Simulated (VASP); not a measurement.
# LaI (P6_3/mmc) in VASP: single point with PBEsol

Aim: the single point of LaI with PBEsol.

Everything below comes from runs of VASP 6.6.1. Logs are shortened: lines on timing, memory, paths and dates and some standing lists are left out, and cuts for length are marked.

## (1) The cell of the first run

The structure is hexagonal, space group P6_3/mmc (No. 194). Conventional cell: a = 3.918 Å, b = 3.918 Å, c = 9.429 Å, α = 90.00°, β = 90.00°, γ = 120.00°. Within 4.3 Å of La (site symmetry -3m) lie 6 I at 3.27 Å and 6 La at 3.92 Å. Within 4.3 Å of I (site symmetry -6m2) lie 6 La at 3.27 Å and 6 I at 3.92 Å.

## (2) Single point, PBEsol

Contents of INCAR:

```
PREC = Accurate ; ENCUT = 500
EDIFF = 1E-6 ; ISMEAR = 0
SIGMA = 0.05 ; LREAL = Auto
LASPH = T ; NELM = 200
ALGO = Normal ; ISIF = 2
LWAVE = F ; LCHARG = F
GGA = PS ; NBANDS = 166
GGA_COMPAT = F ; LMAXMIX = 6
KPAR = 4
```

Contents of KPOINTS:

```
Automatic mesh
0
Gamma
  3 3 3
```

Contents of POSCAR:

```
LaI
1.0
    9.7941739363      3.3928013832      0.0000000000
    1.9588347952    -10.1784041266      0.0000000000
   -5.8765043658      3.3928013717     -9.4289550040
La I
16 16
Direct
    0.7500000000      0.2500000000      0.0000000000
    0.6250000000      0.8750000000      0.0000000000
    0.5000000000      0.5000000000      0.0000000000
    0.1250000000      0.3750000000      0.0000000000
    0.0000000000      0.0000000000      0.0000000000
    0.8750000000      0.6250000000      0.0000000000
    0.3750000000      0.1250000000      0.0000000000
    0.2500000000      0.7500000000      0.0000000000
    0.3750000000      0.6250000000      0.5000000000
    0.2500000000      0.2500000000      0.5000000000
    0.1250000000      0.8750000000      0.5000000000
    0.7500000000      0.7500000000      0.5000000000
    0.6250000000      0.3750000000      0.5000000000
    0.5000000000      1.0000000000      0.5000000000
    0.0000000000      0.5000000000      0.5000000000
    0.8750000000      0.1250000000      0.5000000000
    0.1666666667      0.4166666667      0.7500000000
    0.0416666667      0.0416666667      0.7500000000
    0.9166666667      0.6666666667      0.7500000000
    0.5416666667      0.5416666667      0.7500000000
    0.4166666667      0.1666666667      0.7500000000
    0.2916666667      0.7916666667      0.7500000000
    0.7916666667      0.2916666667      0.7500000000
    0.6666666667      0.9166666667      0.7500000000
    0.0833333333      0.3333333333      0.2500000000
    0.9583333333      0.9583333333      0.2500000000
    0.8333333333      0.5833333333      0.2500000000
    0.4583333333      0.4583333333      0.2500000000
    0.3333333333      0.0833333333      0.2500000000
    0.2083333333      0.7083333333      0.2500000000
    0.7083333333      0.2083333333      0.2500000000
    0.5833333333      0.8333333333      0.2500000000
```

Potentials or basis: VASP PAW PBE potentials, release 64 (La, I).

On the command line:

```
$ cat potpaw_PBE.64/La/POTCAR potpaw_PBE.64/I/POTCAR > POTCAR
$ mpirun -np 4 vasp_std > vasp.out
```

OUTCAR:

```text
PREC = Accurate
   ENCUT = 500
   EDIFF = 1E-6
   ISMEAR = 0
   LREAL = Auto
   LASPH = T
   NELM = 200
   ISIF = 2
   GGA = PS

 ion  position               nearest neighbor table
   1  0.750  0.250  0.000-  21 3.27  25 3.27  24 3.27  27 3.27  23 3.27  31 3.27
   2  0.625  0.875  0.000-  22 3.27  26 3.27  20 3.27  31 3.27  24 3.27  32 3.27
   3  0.500  0.500  0.000-  17 3.27  27 3.27  21 3.27  32 3.27  28 3.27  20 3.27
   4  0.125  0.375  0.000-  23 3.27  28 3.27  18 3.27  30 3.27  17 3.27  25 3.27
   5  0.000  0.000  0.000-  24 3.27  29 3.27  25 3.27  19 3.27  26 3.27  18 3.27
   6  0.875  0.625  0.000-  20 3.27  30 3.27  26 3.27  23 3.27  27 3.27  19 3.27
[... 24 lines left out ...]
  31  0.708  0.208  0.250-   7 3.27   2 3.27  16 3.27  13 3.27  15 3.27   1 3.27
  32  0.583  0.833  0.250-   8 3.27   3 3.27  12 3.27  14 3.27  16 3.27   2 3.27

  LATTYP: Found a face centered orthorhombic cell.
 ALAT       =    13.5712055041
 B/A-ratio  =     1.1547005384
 C/A-ratio  =     1.3895530506

  Lattice vectors:

 A1 = (  -3.9176695706,  -6.7856027549,  -9.4289550040)
 A2 = (   5.8765043657,  -3.3928013717,  -9.4289550040)
 A3 = (   1.9588347952, -10.1784041266,   0.0000000000)

Analysis of symmetry for initial positions (statically):
=====================================================================
 Subroutine PRICEL returns following result:

  LATTYP: Found a hexagonal cell.
 ALAT       =     3.9176695755
 C/A-ratio  =     2.4067764834

  Lattice vectors:

 A1 = (   1.9588347902,  -3.3928013746,   0.0000000000)
 A2 = (  -3.9176695755,  -0.0000000029,   0.0000000000)
 A3 = (  -0.0000000001,  -0.0000000000,  -9.4289550040)

   8 primitive cells build up your supercell.

 Routine SETGRP: Setting up the symmetry group for a
 face centered orthorhombic supercell.

 Subroutine GETGRP returns: Found  8 space group operations
 (whereof  4 operations were pure point group operations)
 out of a pool of  8 trial point group operations.

The static configuration has the point symmetry C_2h.
 The point group associated with its full space group is D_2h.

Analysis of symmetry for dynamics (positions and initial velocities):
=====================================================================
 Subroutine PRICEL returns following result:

  LATTYP: Found a hexagonal cell.
 ALAT       =     3.9176695755
 C/A-ratio  =     2.4067764834

  Lattice vectors:

 A1 = (   1.9588347902,  -3.3928013746,   0.0000000000)
 A2 = (  -3.9176695755,  -0.0000000029,   0.0000000000)
 A3 = (  -0.0000000001,  -0.0000000000,  -9.4289550040)

   8 primitive cells build up your supercell.

 Routine SETGRP: Setting up the symmetry group for a
 face centered orthorhombic supercell.

 Subroutine GETGRP returns: Found  8 space group operations
 (whereof  4 operations were pure point group operations)
 out of a pool of  8 trial point group operations.

The dynamic configuration has the point symmetry C_2h.
 The point group associated with its full space group is D_2h.

 Subroutine INISYM returns: Found  8 space group operations
 (whereof  4 operations are pure point group operations),
 and found     8 'primitive' translations

----------------------------------------------------------------------------------------

                                     Primitive cell

  volume of cell :     125.3285

  direct lattice vectors                    reciprocal lattice vectors
     1.958834790 -3.392801375  0.000000000     0.000000000 -0.294741687  0.000000000
    -3.917669576 -0.000000003  0.000000000    -0.255253788 -0.147370844  0.000000000
    -0.000000000 -0.000000000 -9.428955004     0.000000000  0.000000000 -0.106056291

  length of vectors
     3.917669575  3.917669576  9.428955004     0.294741687  0.294741687  0.106056291

  position of ions in fractional coordinates (direct lattice)
     1.000000000  0.000000000  0.000000000
     1.000000000  1.000000000  0.500000000
     0.333333333  0.666666667  0.750000000
     0.666666667  0.333333333  0.250000000

  ion indices of the primitive-cell ions
   primitive index   ion index
                 1           1
                 2          13
                 3          23
                 4          31

----------------------------------------------------------------------------------------

 KPOINTS: Automatic mesh

Automatic generation of k-mesh.
 Grid dimensions read from file:
 generate k-points for:    3    3    3

 Generating k-lattice:

  Cartesian coordinates                     Fractional coordinates (reciprocal lattice)
     0.031906724  0.006140452 -0.017676049     0.333333333 -0.000000000  0.000000000
     0.010635575 -0.030702259 -0.017676049    -0.000000000  0.333333333  0.000000000
     0.000000000  0.000000000 -0.035352097     0.000000000  0.000000000  0.333333333

  Length of vectors
     0.036989010  0.036989010  0.035352097

  Shift w.r.t. Gamma in fractional coordinates (k-lattice)
     0.000000000  0.000000000  0.000000000

 Subroutine IBZKPT returns following result:
 ===========================================

 Found      8 irreducible k-points:

 Following reciprocal coordinates:
            Coordinates               Weight
  0.000000  0.000000  0.000000      1.000000
  0.333333  0.000000  0.000000      8.000000
  0.333333  0.333333  0.000000      4.000000
 -0.333333  0.333333  0.000000      2.000000
  0.000000  0.000000  0.333333      2.000000
  0.333333  0.000000  0.333333      4.000000
 -0.333333  0.333333  0.333333      4.000000
 -0.333333 -0.333333  0.333333      2.000000
   k-points           NKPTS =      8   k-points in BZ     NKDIM =      8   number of bands    NBANDS=    166
   number of dos      NEDOS =    301   number of ions     NIONS =     32
   total plane-waves  NPLWV = 576000
   dimension x,y,z NGX =    80 NGY =   80 NGZ =   90
   dimension x,y,z NGXF=   160 NGYF=  160 NGZF=  180
   ions per type =              16  16
   NGX,Y,Z   is equivalent  to a cutoff of  12.83, 12.83, 12.88 a.u.
   NGXF,Y,Z  is equivalent  to a cutoff of  25.66, 25.66, 25.76 a.u.
 SYSTEM =  unknown system
   PREC   = accura    normal or accurate (medium, high low for compatibility)
   ISTART =      0    job   : 0-new  1-cont  2-samecut
   ICHARG =      2    charge: 1-file 2-atom 10-const
   ISPIN  =      1    spin polarized calculation?
   LNONCOLLINEAR =      F non collinear calculations
   LSORBIT =      F    spin-orbit coupling
   LASPH  =      T    aspherical Exc in radial PAW
   ENCUT  =  500.0 eV  36.75 Ry    6.06 a.u.  18.90 18.90 21.18*2*pi/ulx,y,z
   NELM   =    200;   NELMIN=  2; NELMDL= -5     # of ELM steps
   EDIFF  = 0.1E-05   stopping-criterion for ELM
   LREAL  =      T    real-space projection
   EDIFFG = 0.1E-04   stopping-criterion for IOM
   NSW    =      0    number of steps for IOM
   IBRION =     -1    ionic relax: 0-MD 1-quasi-New 2-CG
   NFREE  =      0    steps in history (QN), initial steepest desc. (CG)
   ISIF   =      2    stress and relaxation
   ISYM   =      2    0-nonsym 1-usesym 2-fastsym
   POTIM  = 0.5000    time-step for ionic-motion
   TEBEG  =    0.0;   TEEND  =   0.0 temperature during run
   PSTRESS=    0.0 pullay stress
   NELECT =     288.0000    total number of electrons
   NUPDOWN=      -1.0000    fix difference up-down
   EMIN   =  10.00;   EMAX   =-10.00  energy-range for DOS
   EFERMI =   0.00;   METHOD = LEGACY
   ISMEAR =     0;   SIGMA  =   0.05  broadening in eV -4-tet -1-fermi 0-gaus
   EFERMI_NEDOS =   21; number of points for ismear=-14 and -15
   IALGO  =     38    algorithm
   IMIX   =      4    mixing-type and parameters
     AMIX     =   0.40;   BMIX     =  1.00
     AMIX_MAG =   1.60;   BMIX_MAG =  1.00
  volume/ion in A,a.u.               =      31.33       211.44
  Fermi-wavevector in a.u.,A,eV,Ry     =   1.080171  2.041227 15.874853  1.166769
  Thomas-Fermi vector in A             =   2.216155
   LORBIT       =      0    0 simple, 1 ext, 2 COOP (PROOUT), +10 PAW based schemes
   GGA     = PS    functional components
   LHFCALC =     F    Hartree Fock is set to
   AEXX    =    0.0000 exact exchange contribution
   IVDW    =     0    specifies the selected vdW correction
   LEPSILON=     F    determine dielectric tensor
   LRPA    =     F    only Hartree local field effects (RPA)
 non-spin polarized calculation
 Gauss-broadening in eV      SIGMA  =   0.05
  energy-cutoff  :      500.00
  volume of cell :     1002.63
 maximum number of plane-waves:     25503
 NGX is ok and might be reduce to    80
   NGX = 37   NGY = 37   NGZ = 43

 number of electron     288.0000001 magnetization

 Free energy of the ion-electron system (eV)
  ---------------------------------------------------
  ext. energy  EPLUGINS =         0.00000000
  ---------------------------------------------------
  free energy    TOTEN  =      -150.83675346 eV

  energy without entropy =     -150.81550757  energy(sigma->0) =     -150.82613051

 E-fermi :   9.2951     XC(G=0): -10.0405

 val. band max:        9.2948319558   @ k =  -0.3333   0.3333   0.0000
 cond. band min:       9.2974727339   @ k =   0.0000   0.0000   0.0000
 fundamental gap:      0.0026407782
 Fermi energy:         9.2951300765

 k-point     1 :       0.0000    0.0000    0.0000
  band No.  band energies     occupation
      1     -24.0499      2.00000
      2     -24.0418      2.00000
      3     -23.9834      2.00000
      4     -23.9834      2.00000
      5     -23.9834      2.00000
      6     -23.9834      2.00000
[... 148 lines left out ...]
    155       9.5539      0.00000
    156       9.5539      0.00000

 k-point     2 :       0.3333    0.0000    0.0000
  band No.  band energies     occupation
      1     -24.0397      2.00000
      2     -24.0329      2.00000
      3     -24.0138      2.00000
      4     -24.0102      2.00000
      5     -23.9850      2.00000
      6     -23.9818      2.00000
[... 1102 lines left out ...]
    155       9.9692      0.00000
    156      10.1182      0.00000
 [bands above 156 left out]

------------------------ aborting loop because EDIFF is reached ----------------------------------------

  FORCE on cell =-STRESS in cart. coord.  units (eV):
  Direction    XX          YY          ZZ          XY          YZ          ZX
  --------------------------------------------------------------------------------------
  -------------------------------------------------------------------------------------
  Total       -1.7288444     -1.6737604      1.8564136      0.0477041      0.0000000      0.0000000
  in kB       -2.7626553     -2.6746323      2.9665081      0.0762301      0.0000000      0.0000000
  external PRESSURE =      -0.8235931 kB  Pullay stress =       0.0000000 kB

 VOLUME and BASIS-vectors are now :
 -----------------------------------------------------------------------------
  energy-cutoff  :      500.00
  volume of cell :     1002.63
      direct lattice vectors                 reciprocal lattice vectors
     9.794173936  3.392801383  0.000000000     0.095720171  0.018421355 -0.053028146
     1.958834795-10.178404127  0.000000000     0.031906724 -0.092106777 -0.053028146
    -5.876504366  3.392801372 -9.428955004     0.000000000  0.000000000 -0.106056291

 POSITION                                       TOTAL-FORCE (eV/Angst)
 -----------------------------------------------------------------------------------
      7.83534      0.00000      0.00000         0.000000     -0.000000      0.000000
      7.83534     -6.78560      0.00000         0.000000     -0.000000      0.000000
      5.87650     -3.39280      0.00000         0.000000     -0.000000      0.000000
      1.95883     -3.39280      0.00000         0.000000     -0.000000      0.000000
      0.00000      0.00000      0.00000         0.000000     -0.000000      0.000000
      9.79417     -3.39280      0.00000         0.000000     -0.000000      0.000000
[... 24 lines left out ...]
      5.87650      1.13093     -2.35724         0.004410     -0.002546     -0.000000
      5.87650     -5.65467     -2.35724         0.004410     -0.002546     -0.000000
 -----------------------------------------------------------------------------------
    total drift:                                0.000000     -0.000000      0.000000

  FREE ENERGIE OF THE ION-ELECTRON SYSTEM (eV)
  ---------------------------------------------------
  free  energy   TOTEN  =      -150.8367534555 eV

  energy  without entropy=     -150.8155075730  energy(sigma->0) =     -150.82613051
```

Run time: 35 min. Hardware: 4 MPI ranks of AMD EPYC 7R43 (Zen 3), shared host; peak memory 1.6 GiB.

Results:

* Free energy: -150.8368 eV
* Pressure: -0.1 GPa
* Largest force: 0.005 eV/Å
* Band gap on the k mesh: zero (bands 144 and 145 overlap by 0.04 eV)

Forces in eV/Å, atoms in the order of the input:
```
La   0.000  0.000  0.000
La   0.000  0.000  0.000
La   0.000  0.000  0.000
La   0.000  0.000  0.000
La   0.000  0.000  0.000
La   0.000  0.000  0.000
La   0.000  0.000  0.000
La   0.000  0.000  0.000
La   0.000  0.000  0.000
La   0.000  0.000  0.000
La   0.000  0.000  0.000
La   0.000  0.000  0.000
La   0.000  0.000  0.000
La   0.000  0.000  0.000
La   0.000  0.000  0.000
La   0.000  0.000  0.000
I   -0.004  0.003  0.000
I   -0.004  0.003  0.000
I   -0.004  0.003  0.000
I   -0.004  0.003  0.000
I   -0.004  0.003  0.000
I   -0.004  0.003  0.000
I   -0.004  0.003  0.000
I   -0.004  0.003  0.000
I    0.004 -0.003  0.000
I    0.004 -0.003  0.000
I    0.004 -0.003  0.000
I    0.004 -0.003  0.000
I    0.004 -0.003  0.000
I    0.004 -0.003  0.000
I    0.004 -0.003  0.000
I    0.004 -0.003  0.000
```

Caveat: the PAW data sets were made with another functional, which shifts forces and pressure a little; spin-orbit coupling is left out, which moves the levels of the heavy elements.
